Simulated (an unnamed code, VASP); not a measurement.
# ZrS2 in two plane-wave programs, part 2 of 2

One calculation is typed for both programs; each brings its own data sets. How far apart do they land? The cell is taken from a series of runs on this material, whose earlier steps may have relaxed, scaled, displaced or heated it; both programs get it as it stands.

VASP 6.6.1 and the unnamed code.

So far: Starting point; VASP: zone-centre phonons, r2SCAN.

### Step 3. The unnamed code: zone-centre phonons, r2SCAN

Level of this step: the unnamed code beside VASP: Kohn-Sham DFT, plane waves, r2SCAN (unnamed code).

The unnamed code runs on its default PAW (the set named soft_2) files.

The same cell, functional and mesh now go to the unnamed code, which takes its cutoff from its data sets.

input.yaml

```yaml
crystal:
  lattice:
    - [3.6909723787, 0.0, 0.0]
    - [-1.8454861893, 3.1964758446, 0.0]
    - [0.0, 0.0, 6.0966049054]
  atoms:
    - { symbol: Zr, position: [0.0, 0.0, 0.0] }
    - { symbol: S, position: [0.6666666667, 0.3333333333, 0.7643502769] }
    - { symbol: S, position: [0.3333333333, 0.6666666667, 0.2356497231] }
kpoints:
  mp_grid: { grid: [12, 12, 6] }
hamiltonian:
  xc: r2scan
scf:
  occupations: { method: fixed }
output:
  eigenvalues: true
phonons:
  method: dfpt
  dielectric: true
  rigid_motions: translations
```

The run is started by

```console
dft run input.yaml --threads 4 --pin off --max-ram 16384MiB --backend cpu --events-out ev --progress --plain --runs-dir out
```

Numbers of over 12 decimals in the logs are rounded to 6 here.

The log of the run:

```text
Engine: dft, aarch64-unknown-linux-gnu
Pseudopotentials: kind: paw
Pseudopotential: Zr, paw, valence charge 12, recommended cutoff 500 eV (meta_gga), Zr.paw
Pseudopotential: S, paw, valence charge 6, recommended cutoff 500 eV (meta_gga), S.paw
Functional definition: r2SCAN
  parameter k0 = 0.174
  parameter k1 = 0.065
  parameter a1 = 4.9479
  exchange = r2scan_x(k0 = k0, k1 = k1, a1 = a1)
  correlation = r2scan_c
Crystal: 3 atoms, lattice volume = 71.928 Å³
Basis set: ecut = 500 eV, 1811 PW (Γ), exchange–correlation on 135×135×225 points (125 copies of the dense FFT grid, shifted against one another)
Bands: 16, of which v1, the nominal top of the filled ones, is band 12 counted from 1 (11 counted from 0)
Symmetry: 12 space group operations
k-points: 242 of 864 (irreducible under 2 space group operations, time reversal used)
Non-local potential: Zr, projectors of the file, l = 0: 3, l = 1: 2, l = 2: 2, l = 3: 2
Non-local potential: S, projectors of the file, l = 0: 2, l = 1: 2, l = 2: 2
PAW form: soft (Blöchl's): semilocal exchange-correlation on the pseudo side does not see the compensation charge
PAW frozen core: Zr, regenerated for the run's functional (the file was generated under x = pbe(κ = 0.804, μ = 0.219515), c = pbe(β = 0.066725))
PAW frozen core: S, regenerated for the run's functional (the file was generated under x = pbe(κ = 0.804, μ = 0.219515), c = pbe(β = 0.066725))
PAW one-centre angular grid: Zr, 590 points (default); XC on 160 Gauss nodes
PAW one-centre angular grid: S, 302 points (default); XC on 160 Gauss nodes
Initial density: superposition of atomic densities (neutral atoms: chi_scale 0, normalization atom), corrected by the library's trained network
Initial wavefunctions: pseudopotential atomic-orbital guess
Functional: x = r2scan, c = r2scan; τ floored in thin density (d = 2e-4 eV/Å³)
SCF iter   1: F=—  HF=-6012.026985 eV  |F-HF|=—  |Δ(HF+E_count)|=         —  Δρ=7.28e-3  dr2=7.78e-2  dr2_τ=3.50e-2  ethr=1.77e-3  ⟨swp⟩=5.0  Hψ=19312  notcnv=0  defer=470
preconditioner: auto → Resta (q_TF=auto, 2.272 Å⁻¹)  ε∞=5.3  [insulator: Δε(μ)=1.484 eV  Ē_g=8.401 eV  n_scr=22 (ndim 8)  ℏωp=17.5 eV  f_vac=0.033  ε∞_Penn≈5.3]
SCF iter   2: F=—  HF=-6012.046944 eV  |F-HF|=—  |Δ(HF+E_count)|=   2.00e-2  Δρ=3.45e-3  dr2=8.52e-3  dr2_τ=1.38e-3  ethr=3.24e-4  ⟨swp⟩=3.0  Hψ=9189  notcnv=0  defer=475
SCF iter   3: F=—  HF=-6012.046618 eV  |F-HF|=—  |Δ(HF+E_count)|=   3.26e-4  Δρ=1.20e-3  dr2=8.32e-4  dr2_τ=4.24e-5  ethr=3.55e-5  ⟨swp⟩=2.4  Hψ=5927  notcnv=0  defer=480
SCF iter   4: F=—  HF=-6012.046705 eV  |F-HF|=—  |Δ(HF+E_count)|=   8.76e-5  Δρ=1.59e-4  dr2=2.83e-5  dr2_τ=1.72e-6  ethr=3.47e-6  ⟨swp⟩=2.6  Hψ=6293  notcnv=0  defer=480
SCF iter   5: F=—  HF=-6012.046719 eV  |F-HF|=—  |Δ(HF+E_count)|=   1.34e-5  Δρ=4.13e-5  dr2=1.46e-6  dr2_τ=5.41e-8  ethr=1.18e-7  ⟨swp⟩=2.5  Hψ=6127  notcnv=0  defer=1
SCF iter   6: F=—  HF=-6012.046720 eV  |F-HF|=—  |Δ(HF+E_count)|=   1.31e-6  Δρ=7.33e-6  dr2=6.48e-8  dr2_τ=4.03e-9  ethr=6.07e-9  ⟨swp⟩=2.0  Hψ=5239  notcnv=0
SCF iter   7: F=—  HF=-6012.046720 eV  |F-HF|=—  |Δ(HF+E_count)|=   2.16e-8  Δρ=1.93e-6  dr2=4.63e-9  dr2_τ=3.11e-10  ethr=2.70e-10  ⟨swp⟩=2.0  Hψ=5808  notcnv=0
SCF iter   8: F=—  HF=-6012.046720 eV  |F-HF|=—  |Δ(HF+E_count)|=  3.92e-10  Δρ=3.97e-7  dr2=1.51e-10  dr2_τ=5.46e-12  ethr=1.93e-11  ⟨swp⟩=2.3  Hψ=5602  notcnv=0
SCF iter   9: F=-6012.046720 eV  HF=-6012.046720 eV  |F-HF|=1.18e-11  |Δ(HF+E_count)|=  1.53e-10  Δρ=8.42e-8  dr2=7.85e-12  dr2_τ=2.57e-13  ethr=1.00e-12  ⟨swp⟩=8.1  Hψ=22213  notcnv=0
SCF 1 converged in 9 iterations: F = -6012.046720 eV  dr2 = 7.85e-12
  greatest PAW one-centre occupation: 0.988 electrons in one spin orbital (limit 2), on the Zr atom at site 0 (counted from 0), in its partial waves of l = 1
DFPT response loops at Γ: preconditioner auto → Resta (q_TF=auto, 2.272 Å⁻¹)  ε∞=6.6 (no band partly filled); β = 1.00, the filter's whole step (`scf.mixing.beta` (0.50) is not read by the response loops at its default; to damp them type it under 1.00, their step now; it binds the ground state too); Broyden in place of MSR1
── the response to a field inside a basis, on 12×12×6 k-points: an SCF that follows is theirs, and a resumed run solves both again ──
Bands: 13, of which v1, the nominal top of the filled ones, is band 12 counted from 1 (11 counted from 0)
k-points: 234 of 864 (irreducible under 4 space group operations)
Initial density: handed on by an earlier stage of this run
Initial wavefunctions: pseudopotential atomic-orbital guess (no wavefunctions were taken with the density)
Eigensolver: Dense (234 Hₖ)
SCF iter   1: F=—  HF=-6012.042971 eV  |F-HF|=—  |Δ(HF+E_count)|=         —  Δρ=1.17e-4  dr2=1.71e-6  dr2_τ=2.97e-6  ethr=1.00e-1
preconditioner: auto → Resta (q_TF=auto, 2.272 Å⁻¹)  ε∞=7.7  [insulator: Δε(μ)=1.436 eV  Ē_g=6.779 eV  n_scr=22 (ndim 8)  ℏωp=17.5 eV  f_vac=0.035  ε∞_Penn≈7.7]
SCF iter   2: F=—  HF=-6012.042974 eV  |F-HF|=—  |Δ(HF+E_count)|=   2.90e-6  Δρ=6.30e-5  dr2=5.15e-7  dr2_τ=4.53e-7  ethr=7.12e-9
SCF iter   3: F=-6012.042974 eV  HF=-6012.042974 eV  |F-HF|=2.80e-9  |Δ(HF+E_count)|=   9.53e-8  Δρ=3.37e-6  dr2=7.44e-9  dr2_τ=1.12e-9  ethr=2.15e-9
SCF 1 converged in 3 iterations: F = -6012.042974 eV  dr2 = 7.44e-9
DFPT response loops at Γ: preconditioner auto → Resta (q_TF=auto, 2.272 Å⁻¹)  ε∞=6.5 (no band partly filled); β = 1.00, the filter's whole step (`scf.mixing.beta` (0.50) is not read by the response loops at its default; to damp them type it under 1.00, their step now; it binds the ground state too); Broyden in place of MSR1
SCF converged after 9 iterations
Free energy (F): -6012.046720 eV
Harris-Foulkes:  -6012.046720 eV  (|F-HF|=1.18e-11)
Internal energy: -6012.046720 eV  (E = F + TS)
E sigma→0 (E₀):  -6012.046720 eV
Fermi energy:    6.070128 eV
--- Per-component energies (eV) ---
  E_band       = -198.832717
  E_kinetic    = 544.873615
  E_local      = -1405.343197  (includes V_loc(G=0)·N_el)
  E_nonlocal   = 133.479582
  E_hartree    = 498.774262
  E_xc         = -340.075985
  E_vxc        = -400.931451  (∫ρ·V_xc dr)
  E_paw        = -4188.960529  (= ΣΔE_a)
  E_vpaw       = -89.691850  (= ΣTr[D̂ρ^β])
  E_aug_tail   = 0.000012  (compensation charges beyond the density's cutoff)
  E_vtau       = 21.232062  (kinetic-family band-sum trace: ∫τ·v_τ [+ j·A + Jᵃ·Aᵃ] dr)
  E_ewald      = -1254.410204
  E_core_change = -0.384275  (= ΣΔE_core)
  E_smearing   = -0.000000  (= −TS)
  E_closure    = 0.000000  (closes the sum)
  Σ components = -6012.046720   (vs F -6012.046720, Δ=0.00e0)
--- Band table (eV; the first three rows and the last of 242) ---
  k-point 0: bands = [... 8 lower, 3.2112, 5.9868, 5.9868, 6.0018, 8.0027, 8.0027, 8.9062, 11.4616]
  k-point 1: bands = [... 8 lower, 3.2174, 5.6495, 5.9646, 5.9646, 7.9970, 7.9970, 9.0326, 11.5252]
  k-point 2: bands = [... 8 lower, 3.2299, 4.9399, 5.9206, 5.9206, 7.9854, 7.9854, 9.2021, 11.6573]
  k-point 241: bands = [... 8 lower, 3.6085, 3.8919, 4.2548, 4.9252, 8.6141, 8.9644, 9.8339, 11.2732]
--- Phonons (Γ-DFPT): 4 representative perturbations + reference, on 242 of 864 k-points (Σ response iterations 29) ---
  k mesh reduced under 2 symmetry operations, with k and −k counted as one. Each operation leaves every solved perturbation unchanged. A smaller set is not considered because the functional reads the kinetic-energy density
  ASR residual: 5.262e-4 → 0.000e0 eV/Å²; symmetrization residual: 1.325e-5 eV/Å²
  ASR residual per site (eV/Å²): 5.26e-4 3.60e-4 3.60e-4
  Γ frequencies (cm⁻¹): 0.00 0.00 0.00 158.69 158.69 252.92 252.92 316.14 326.88
  ε∞ (high-frequency dielectric tensor):
        9.108255     0.000000     0.000000
        0.000000     9.108255     0.000000
        0.000000     0.000000     4.382211
  ε⁰ (static dielectric tensor: ions relaxed, cell fixed):
       42.101051     0.000000    -0.000000
        0.000000    42.101051     0.000000
       -0.000000     0.000000     4.927074
  ε⁰ − ε∞ (ionic part):
       32.992796     0.000000    -0.000000
        0.000000    32.992796     0.000000
       -0.000000     0.000000     0.544863
  softest optical mode at Γ: 158.69 cm⁻¹; the repairs (sum rule, projections) moved no ω² at Γ by more than (2.02 cm⁻¹)²
  Born effective charges Z* (e; rows j = field, columns β = displacement):
    site 0:
         6.76241    0.00000   -0.00000
         0.00000    6.76241   -0.00000
        -0.00000   -0.00000    1.79008
    site 1:
        -3.38120   -0.00000    0.00000
        -0.00000   -3.38120    0.00000
         0.00000    0.00000   -0.89504
    site 2:
        -3.38120   -0.00000    0.00000
        -0.00000   -3.38120    0.00000
         0.00000    0.00000   -0.89504
  Z* charge neutrality: 8.578e-4 e pre-enforcement
  solved inside a basis spanned on kpoints, on 12×12×6 k-points, its susceptibility summed on 16×16×8: ε∞ is read to err by 3.2e-2, Z* by 3.3e-2 e (field_mesh: kpoints solves on kpoints); Z* is corrected for what the basis lacks
  optical modes at Γ without the LO–TO term, one row a degenerate level:
      ω (cm⁻¹)  modes    IR ((D/Å)²/amu)
        158.69      2            56.0390
        252.92      2             0.0000
        316.14      1             0.0000
        326.88      1             1.9634
  optical modes at Γ + LO–TO along q̂ = [1.0000, 0.0000, 0.0000]:
      ω (cm⁻¹)  modes    IR ((D/Å)²/amu)
        158.69      1            28.0195
        252.92      2             0.0000
[...]
optical modes at Γ + LO–TO along q̂ = [0.0000, 1.0000, 0.0000]:
      ω (cm⁻¹)  modes    IR ((D/Å)²/amu)
[...]
252.92      2             0.0000
        316.14      1             0.0000
        326.88      1             1.9634
        341.18      1            28.0195
  optical modes at Γ + LO–TO along q̂ = [0.0000, 0.0000, 1.0000]:
      ω (cm⁻¹)  modes    IR ((D/Å)²/amu)
        158.69      2            56.0390
        252.92      2             0.0000
        316.14      1             0.0000
        346.61      1             1.9634
```

Elapsed: 5 min, on 4 threads of Arm Neoverse V1, shared host; peak memory 2.5 GiB.

### Step 4. Differences

Known differences besides the potentials themselves: VASP keeps PBE cores, the unnamed code makes them for the functional; fixed occupations in the unnamed code, narrow Gaussian smearing in VASP; the cutoff is 500 eV in the unnamed code and 550 eV in VASP; VASP uses finite displacements, the unnamed code perturbation theory. Total energies have different zeros and are not compared.

The two programs side by side:

```
                  quantity  unnamed  VASP  difference
optical mode 1 to 2 (cm⁻¹)   158.7  158.9     -0.12 %
optical mode 3 to 4 (cm⁻¹)   252.9  253.4     -0.18 %
     optical mode 5 (cm⁻¹)   316.1  316.4     -0.08 %
     optical mode 6 (cm⁻¹)   326.9  327.4     -0.16 %
```

Modes are paired by rising frequency, not by their patterns, so a pair may set unlike modes beside each other; they are those without the splitting of longitudinal modes.

### Step 5. What came out

```
r.m.s. difference of the optical zone-centre modes, each program's sorted by frequency (zone-centre phonons, r2SCAN) : 0.36 cm⁻¹
```

**Reading.** The r.m.s. difference of the optical zone-centre modes, each program's sorted by frequency is 0.36 cm⁻¹ (zone-centre phonons, r2SCAN). Such differences can come from data sets, numerical settings and the points named under the comparisons, not from the functional's error against experiment.

[Lines on the potential files, build, host, timing and source positions are cut from VASP's logs without a mark.]

[Logs are printed without paths, hosts, clocks, repeated set-up lines and the standing remarks that a program may print on its own settings, such as how far it seeks lower states.]

[Hosts, paths, dates, database ids (printed as entryN), source tags and the programs' standing remarks are cut or masked in the printed files.]

[VASP runs that did not converge can be left out without a line of their own.]
